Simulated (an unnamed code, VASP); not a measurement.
# Cross-check of SnPHO3 between VASP and the unnamed code, part 2 of 2

Aim: how closely do two programs agree when they are given the same cell, functional and k mesh? The cell is taken from a series of runs on this material, whose earlier steps may have relaxed, scaled, displaced or heated it; both programs get it as it stands.

VASP 6.6.1 and the unnamed code.

So far. Step 2 (VASP: single point, HSE06): The k-mesh is coarse for exact exchange; levels may shift by about 0.1 eV on a finer one.

### 3. The unnamed code: single point, HSE06

Level of this step: the unnamed code beside VASP: Kohn-Sham DFT, plane waves, HSE06 (unnamed code).

The unnamed code runs on its PAW soft_1 files.

The same cell, functional and mesh now go to the unnamed code, which takes its cutoff from its data sets.

The input, input.yaml:

```yaml
crystal:
  lattice:
    - [3.48478225, -6.080799, 0.0]
    - [3.48478225, 6.080799, 0.0]
    - [-2.3703551712, 0.0, 3.9558728981]
  atoms:
    - { symbol: Sn, position: [0.0406051991, 0.7672293797, 0.9530248227] }
    - { symbol: Sn, position: [0.7672293797, 0.0406051991, 0.4530248227] }
    - { symbol: H, position: [0.4057167766, 0.2990692978, 0.8899163407] }
    - { symbol: H, position: [0.2990692978, 0.4057167766, 0.3899163407] }
    - { symbol: P, position: [0.6357572339, 0.3653011739, 0.1067475633] }
    - { symbol: P, position: [0.3653011739, 0.6357572339, 0.6067475633] }
    - { symbol: O, position: [0.7624552646, 0.6112370626, 0.4196043117] }
    - { symbol: O, position: [0.6112370626, 0.7624552646, 0.9196043117] }
    - { symbol: O, position: [0.5622960998, 0.1402147805, 0.1739164318] }
    - { symbol: O, position: [0.1402147805, 0.5622960998, 0.6739164318] }
    - { symbol: O, position: [0.7927502418, 0.3980874896, 0.9136605298] }
    - { symbol: O, position: [0.3980874896, 0.7927502418, 0.4136605298] }
kpoints:
  mp_grid: { grid: [2, 2, 4] }
  band_path:
    path:
      - [0.0, 0.0, 0.0]
      - [0.0, 0.0, -0.5]
      - [-0.48091929, 0.48091929, -0.5]
      - [0.48091929, 0.51908071, -0.5]
      - [0.5, 0.5, -0.5]
      - [-0.5, 0.5, 0.0]
      - [0.0, 0.5, -0.5]
      - [0.0, 0.5, 0.0]
      - [0.1, 0.1, -0.1]
      - [0.0, 0.0, -0.45]
    npoints: 1
hamiltonian:
  xc: hse06
  pseudopotentials: { kind: paw, paw: { folder: soft_1 } }
scf:
  occupations: { method: fixed }
  n_extra_bands: 8
output:
  eigenvalues: true
```

Started as:

```bash
$ dft run input.yaml --threads 2 --pin off --max-ram 92160MiB --backend cuda --events-out ev --progress --plain --runs-dir out --devices 1 --max-vram 13GiB
```

Numbers of over 12 decimals in the logs are rounded to 6 here.

What it wrote:

```text
scf.n_extra_bands = 8 over 38 filled bands (N_el = 76.0): the run solves 46 bands
GPUs: using 1 of 1 available (devices: 1).
Engine: dft, x86_64-unknown-linux-gnu
Pseudopotentials: kind: paw
Pseudopotential: Sn, paw, valence charge 14, recommended cutoff 420 eV (normal), soft_1/Sn.paw
Pseudopotential: H, paw, valence charge 1, recommended cutoff 420 eV (normal), soft_1/H.paw
Pseudopotential: P, paw, valence charge 5, recommended cutoff 420 eV (normal), soft_1/P.paw
Pseudopotential: O, paw, valence charge 6, recommended cutoff 420 eV (normal), soft_1/O.paw
Functional definition: HSE06
  parameter a = 0.25
  parameter omega = 0.11/bohr
  exchange = pbe_x - a*pbe_x_sr(omega) + a*exact_x_sr(omega)
  correlation = pbe_c
davidson cushion auto → on  (no smearing: the cushion is to keep the highest requested band from converging to the state above it; pin scf.eigensolver.cushion to override)
device memory: the entry about to start is reckoned to put 2.0 GiB on a device that reports 46.5 GiB free (of which the cap on the GPU budget leaves the run 13.0 GiB)
GPU FFT provider: cuFFT
GPU libraries: cuBLAS 13.8.2, cuFFT 12.4.0, cuSOLVER 12.3.4
Crystal: 12 atoms, lattice volume = 167.652 Å³
Basis set: ecut = 420 eV, 3281 PW (Γ)
Bands: 46, of which v1, the nominal top of the filled ones, is band 38 counted from 1 (37 counted from 0)
Symmetry: 2 space group operations
Space group: Cc (ITA 9), of the structure as read, at distance tolerance 5.5e-5 Å
k-points: 9 of 16 (time reversal used)
Non-local potential: Sn, projectors of the file, l = 0: 2, l = 1: 2, l = 2: 2, l = 3: 1
Non-local potential: H, projectors of the file, l = 0: 2, l = 1: 1
Non-local potential: P, projectors of the file, l = 0: 2, l = 1: 2, l = 2: 1
Non-local potential: O, projectors of the file, l = 0: 2, l = 1: 2, l = 2: 1
PAW form: soft (Blöchl's): semilocal exchange-correlation on the pseudo side does not see the compensation charge
PAW frozen core: Sn, regenerated for the run's functional, and the local potential with it (the file was generated under x = pbe(κ = 0.804, μ = 0.219515), c = pbe(β = 0.066725))
PAW frozen core: P, regenerated for the run's functional, and the local potential with it (the file was generated under x = pbe(κ = 0.804, μ = 0.219515), c = pbe(β = 0.066725))
PAW frozen core: O, regenerated for the run's functional, and the local potential with it (the file was generated under x = pbe(κ = 0.804, μ = 0.219515), c = pbe(β = 0.066725))
PAW one-centre angular grid: Sn, 590 points (default); XC on 64 Gauss nodes
PAW one-centre angular grid: H, 110 points (default); XC on 64 Gauss nodes
PAW one-centre angular grid: P, 110 points (default); XC on 64 Gauss nodes
PAW one-centre angular grid: O, 110 points (default); XC on 96 Gauss nodes
Initial density: superposition of atomic densities (chi_scale 0.1, normalization cell, long waves kept (reshape's long-wave potential 0.29 eV rms))
Initial wavefunctions: pseudopotential atomic-orbital guess
GPU buffer pool allocated for 73728 grid points (all kernels)
GPU transforms: local potential and band sums: pruned to the plane-wave sphere, on 48×48×32
Functional: x = pbe(κ = 0.804, μ = 0.219515), c = pbe(β = 0.066725), warm-up for x = pbe(κ = 0.804, μ = 0.219515) + 0.25 (exact − pbe) at short range (hse, ω = 0.207870 Å⁻¹), c = pbe(β = 0.066725); HSE06 as pw.x's `hse` composes it (authors' and Libxc's form: `xc: wpbeh`)
SCF iter   1: F=—  HF=-17002.001094 eV  |F-HF|=—  |Δ(HF+E_count)|=         —  Δρ=8.02e-2  dr2=9.60e0  ethr=1.00e-1  ⟨swp⟩=5.0  Hψ=1385  notcnv=0
preconditioner: auto → none  [insulator: Δε(μ)=3.720 eV  Ē_g=16.955 eV  n_scr=42 (ndim 8)  ℏωp=25.0 eV  f_vac=0.024]
SCF iter   2: F=—  HF=-16999.703230 eV  |F-HF|=—  |Δ(HF+E_count)|=    2.30e0  Δρ=3.75e-2  dr2=1.38e0  ethr=1.26e-2  ⟨swp⟩=3.9  Hψ=1234  notcnv=0  defer=1
SCF iter   3: F=—  HF=-16999.531164 eV  |F-HF|=—  |Δ(HF+E_count)|=   1.72e-1  Δρ=1.78e-2  dr2=4.45e-1  ethr=1.82e-3  ⟨swp⟩=3.1  Hψ=1185  notcnv=0
SCF iter   4: F=—  HF=-16999.471386 eV  |F-HF|=—  |Δ(HF+E_count)|=   5.98e-2  Δρ=7.12e-3  dr2=5.93e-2  ethr=5.86e-4  ⟨swp⟩=3.0  Hψ=1075  notcnv=0
SCF iter   5: F=—  HF=-16999.467541 eV  |F-HF|=—  |Δ(HF+E_count)|=   3.85e-3  Δρ=3.01e-3  dr2=1.24e-2  ethr=7.81e-5  ⟨swp⟩=3.0  Hψ=1118  notcnv=0
iter 6 solved again at ethr=6.72e-7 eV; its pass at ethr=1.63e-5 eV (dr2=5.11e-4 eV) is discarded
SCF iter   6: F=-16999.465784 eV  HF=-16999.465779 eV  |F-HF|=4.28e-6  |Δ(HF+E_count)|=   1.76e-3  Δρ=7.66e-4  dr2=5.77e-4  ethr=6.72e-7  ⟨swp⟩=3.6  Hψ=2126  notcnv=0
SCF 1 stopped early in 6 iterations: F = -16999.465784 eV  dr2 = 5.77e-4
  greatest PAW one-centre occupation: 0.993 electrons in one spin orbital (limit 2), on the Sn atom at site 0 (counted from 0), in its partial waves of l = 2
device memory: the entry about to start is reckoned to put 2.6 GiB on a device that reports 47.0 GiB free (of which the cap on the GPU budget leaves the run 13.0 GiB)
GPU FFT provider: cuFFT
GPU libraries: cuBLAS 13.8.2, cuFFT 12.4.0, cuSOLVER 12.3.4
Initial density: handed on by an earlier stage of this run
Initial wavefunctions: those handed on with the density
GPU buffer pool allocated for 73728 grid points (all kernels)
GPU transforms: local potential and band sums: pruned to the plane-wave sphere, on 48×48×32
Functional: x = pbe(κ = 0.804, μ = 0.219515) + 0.25 (exact − pbe) at short range (hse, ω = 0.207870 Å⁻¹), c = pbe(β = 0.066725); HSE06 as pw.x's `hse` composes it (authors' and Libxc's form: `xc: wpbeh`)
Exchange kernel: α = 0.2500, screened, ω = 0.2079 Å⁻¹, Wigner–Seitz truncation, v(0) = 1016.9154 eV·Å³, q-mesh 2×2×4, nearest image of the exchange supercell L = 13.94 Å, pair-density grid 30×30×20, without the augmentation charges, whose exchange is taken in its separable form by FFT convolution over the k-point mesh (sized by the pseudopotential files, 36×45×27 at the most), smooth part of the exact exchange by density-matrix convolution in up to 2.15 GiB of GPU memory as planned if the GPU has room (build and FFT work areas not counted)
Frozen-core exchange: fock
SCF iter   1: F=—  HF=-17007.541001 eV  |F-HF|=—  |Δ(HF+E_count)|=         —  Δρ=7.78e-3  dr2=9.09e-2  ethr=7.59e-6  ⟨swp⟩=7.3  Hψ=2127  notcnv=0
preconditioner: auto → none  [insulator: Δε(μ)=4.370 eV  Ē_g=18.736 eV  n_scr=42 (ndim 8)  ℏωp=25.0 eV  f_vac=0.095]
SCF iter   2: F=—  HF=-17007.512480 eV  |F-HF|=—  |Δ(HF+E_count)|=   2.85e-2  Δρ=3.35e-3  dr2=1.37e-2  ethr=7.59e-6  ⟨swp⟩=4.1  Hψ=1557  notcnv=0
SCF iter   3: F=—  HF=-17007.540093 eV  |F-HF|=—  |Δ(HF+E_count)|=   2.76e-2  Δρ=2.14e-3  dr2=8.42e-3  ethr=7.59e-6  ⟨swp⟩=4.0  Hψ=1415  notcnv=0
SCF iter   4: F=—  HF=-17007.537645 eV  |F-HF|=—  |Δ(HF+E_count)|=   2.45e-3  Δρ=4.26e-4  dr2=4.25e-4  ethr=7.59e-6  ⟨swp⟩=3.6  Hψ=1171  notcnv=0
SCF iter   5: F=—  HF=-17007.538204 eV  |F-HF|=—  |Δ(HF+E_count)|=   5.59e-4  Δρ=2.45e-4  dr2=9.31e-5  ethr=4.78e-7  ⟨swp⟩=4.4  Hψ=1275  notcnv=0
SCF iter   6: F=-17007.538178 eV  HF=-17007.538181 eV  |F-HF|=2.33e-6  |Δ(HF+E_count)|=   2.33e-5  Δρ=5.97e-5  dr2=1.13e-5  ethr=1.13e-7  ⟨swp⟩=3.0  Hψ=1026  notcnv=0
SCF 2 stopped early in 6 iterations: F = -17007.538178 eV  dr2 = 1.13e-5
  greatest PAW one-centre occupation: 0.994 electrons in one spin orbital (limit 2), on the Sn atom at site 1 (counted from 0), in its partial waves of l = 2
hybrid outer 1: dexx = +3.366e-2 eV, tail = 1.32e-4 eV
GPU FFT provider: cuFFT
GPU libraries: cuBLAS 13.8.2, cuFFT 12.4.0, cuSOLVER 12.3.4
GPU buffer pool allocated for 73728 grid points (all kernels)
GPU transforms: local potential and band sums: pruned to the plane-wave sphere, on 48×48×32
Exchange kernel: α = 0.2500, screened, ω = 0.2079 Å⁻¹, Wigner–Seitz truncation, v(0) = 1016.9154 eV·Å³, q-mesh 2×2×4, nearest image of the exchange supercell L = 13.94 Å, pair-density grid 30×30×20, without the augmentation charges, whose exchange is taken in its separable form by FFT convolution over the k-point mesh (sized by the pseudopotential files, 36×45×27 at the most), smooth part of the exact exchange by density-matrix convolution in up to 2.15 GiB of GPU memory as planned if the GPU has room (build and FFT work areas not counted)
Frozen-core exchange: fock
SCF iter   1: F=—  HF=-17007.537693 eV  |F-HF|=—  |Δ(HF+E_count)|=         —  Δρ=9.75e-5  dr2=1.61e-5  ethr=8.67e-7  ⟨swp⟩=3.3  Hψ=985  notcnv=0
preconditioner: auto → none  [insulator: Δε(μ)=4.369 eV  Ē_g=18.701 eV  n_scr=42 (ndim 8)  ℏωp=25.0 eV  f_vac=0.099]
iter 2 solved again at ethr=5.98e-10 eV; its pass at ethr=1.95e-8 eV (dr2=4.54e-7 eV) is discarded
SCF iter   2: F=—  HF=-17007.537691 eV  |F-HF|=—  |Δ(HF+E_count)|=   2.46e-6  Δρ=2.41e-5  dr2=6.72e-7  ethr=5.98e-10  ⟨swp⟩=3.0  Hψ=2289  notcnv=0
SCF iter   3: F=—  HF=-17007.537692 eV  |F-HF|=—  |Δ(HF+E_count)|=   1.51e-6  Δρ=1.10e-5  dr2=1.16e-7  ethr=5.98e-10  ⟨swp⟩=5.6  Hψ=1426  notcnv=0  defer=2
SCF iter   4: F=-17007.537692 eV  HF=-17007.537692 eV  |F-HF|=6.25e-9  |Δ(HF+E_count)|=   1.46e-8  Δρ=3.78e-6  dr2=1.37e-8  ethr=1.32e-10  ⟨swp⟩=3.0  Hψ=951  notcnv=0
SCF 3 converged in 4 iterations: F = -17007.537692 eV  dr2 = 1.37e-8
  greatest PAW one-centre occupation: 0.994 electrons in one spin orbital (limit 2), on the Sn atom at site 0 (counted from 0), in its partial waves of l = 2
hybrid outer 2: dexx = +1.635e-6 eV, tail = 5.93e-8 eV, Δε = 3.59e-3 eV (about 1.14e-4 eV left of the loop's levels)
device memory: the entry about to start is reckoned to put 1.1 GiB on a device that reports 46.9 GiB free (of which the cap on the GPU budget leaves the run 13.0 GiB)
NSCF: frozen V_eff on 10 k-points
hybrid SCF converged: 2 outer / 10 inner (+6 warm-up), last move |dexx| = 1.64e-6 eV, tail = 5.93e-8 eV
Stability not checked: this state was not tested for a lower state beside it, because the functional holds exact exchange (a hybrid, or Hartree-Fock), whose exchange loop this test does not read (fock_operator; see scf.lower_state_search)
Free energy (F): -17007.537692 eV
Frozen-core exchange: fock
Harris-Foulkes:  -17007.537692 eV  (|F-HF|=6.25e-9)
Internal energy: -17007.537692 eV  (E = F + TS)
E sigma→0 (E₀):  -17007.537692 eV
Fermi energy:    4.516961 eV
--- Per-component energies (eV) ---
  E_band       = -570.092323
  E_kinetic    = 1539.868555
  E_local      = -5859.131327  (includes V_loc(G=0)·N_el)
  E_nonlocal   = 651.542923
  E_hartree    = 2512.002700
  E_xc         = -682.305385
  E_vxc        = -686.669213  (∫ρ·V_xc dr)
  E_exx        = -211.454000  (= α·E_x^exact, valence–valence)
  E_paw        = -10796.550208  (= ΣΔE_a)
  E_vpaw       = -816.806547  (= ΣTr[D̂ρ^β])
  E_aug_tail   = 0.003096  (compensation charges beyond the density's cutoff)
  E_ewald      = -4161.720534
  E_core_change = 0.206489  (= ΣΔE_core)
  E_smearing   = -0.000000  (= −TS)
  E_closure    = -0.000000  (closes the sum)
  Σ components = -17007.537692   (vs F -17007.537692, Δ=0.00e0)
--- Band table (eV; the first three rows and the last of 9) ---
  k-point 0: bands = [... 34 lower, 2.1100, 2.1214, 3.3763, 4.5170, 9.2058, 10.5129, 10.6423, 10.9036, ... 4 higher]
  k-point 1: bands = [... 34 lower, 2.0431, 2.4102, 3.2051, 4.1688, 9.2075, 9.7707, 10.6792, 11.2626, ... 4 higher]
  k-point 2: bands = [... 34 lower, 2.4614, 2.4614, 3.4891, 3.4891, 8.8857, 8.8857, 11.1463, 11.1463, ... 4 higher]
  k-point 8: bands = [... 34 lower, 2.4438, 2.4438, 3.5764, 3.5764, 8.9505, 8.9505, 10.5485, 10.5485, ... 4 higher]
```

Wall time 30 s (1 × NVIDIA H100 80GB HBM3 (shared by up to 6 runs) with 2 threads of AMD EPYC 7R13 (Zen 3), shared host); peak memory 1.3 GiB.

Reading the cycles: dr2 is the Hartree energy of the density residual (eV), the measure of convergence; HF is the Harris–Foulkes estimate of the energy, which meets the free energy F at convergence.

### 4. Comparison

Known differences besides the potentials themselves: exact exchange at q = 0 is treated differently, which shows on coarse meshes; VASP keeps PBE cores, the unnamed code makes them for the functional; fixed occupations in the unnamed code, narrow Gaussian smearing in VASP; the cutoff is 420 eV in the unnamed code and 520 eV in VASP; VASP takes a coarser grid for exact exchange (PRECFOCK = Fast). Total energies have different zeros and are not compared.

Compared:

```csv
quantity,unnamed code,VASP,difference
gap on the k mesh (eV),4.369,4.344,+0.025
```

A gap on the mesh is an upper bound, since the band edges may lie between its points.

### 5. Summary of results

```yaml
difference_in_gap_on_the_k_mesh_single_point_hse06: 0.025 eV
```

In words: The difference in gap on the k mesh is 0.025 eV (single point, HSE06), within the 0.08 eV picked in this series as the mark of a large difference. How closely two codes agree says nothing of how well the functional describes the real material.

[Lines on the potential files, build, host, timing and source positions are cut from VASP's logs without a mark.]

[Logs are printed without paths, hosts, clocks, repeated set-up lines and the standing remarks that a program may print on its own settings, such as how far it seeks lower states.]

[Hosts, paths, dates, database ids (printed as entryN), source tags and the programs' standing remarks are cut or masked in the printed files.]

[VASP runs that did not converge can be left out without a line of their own.]
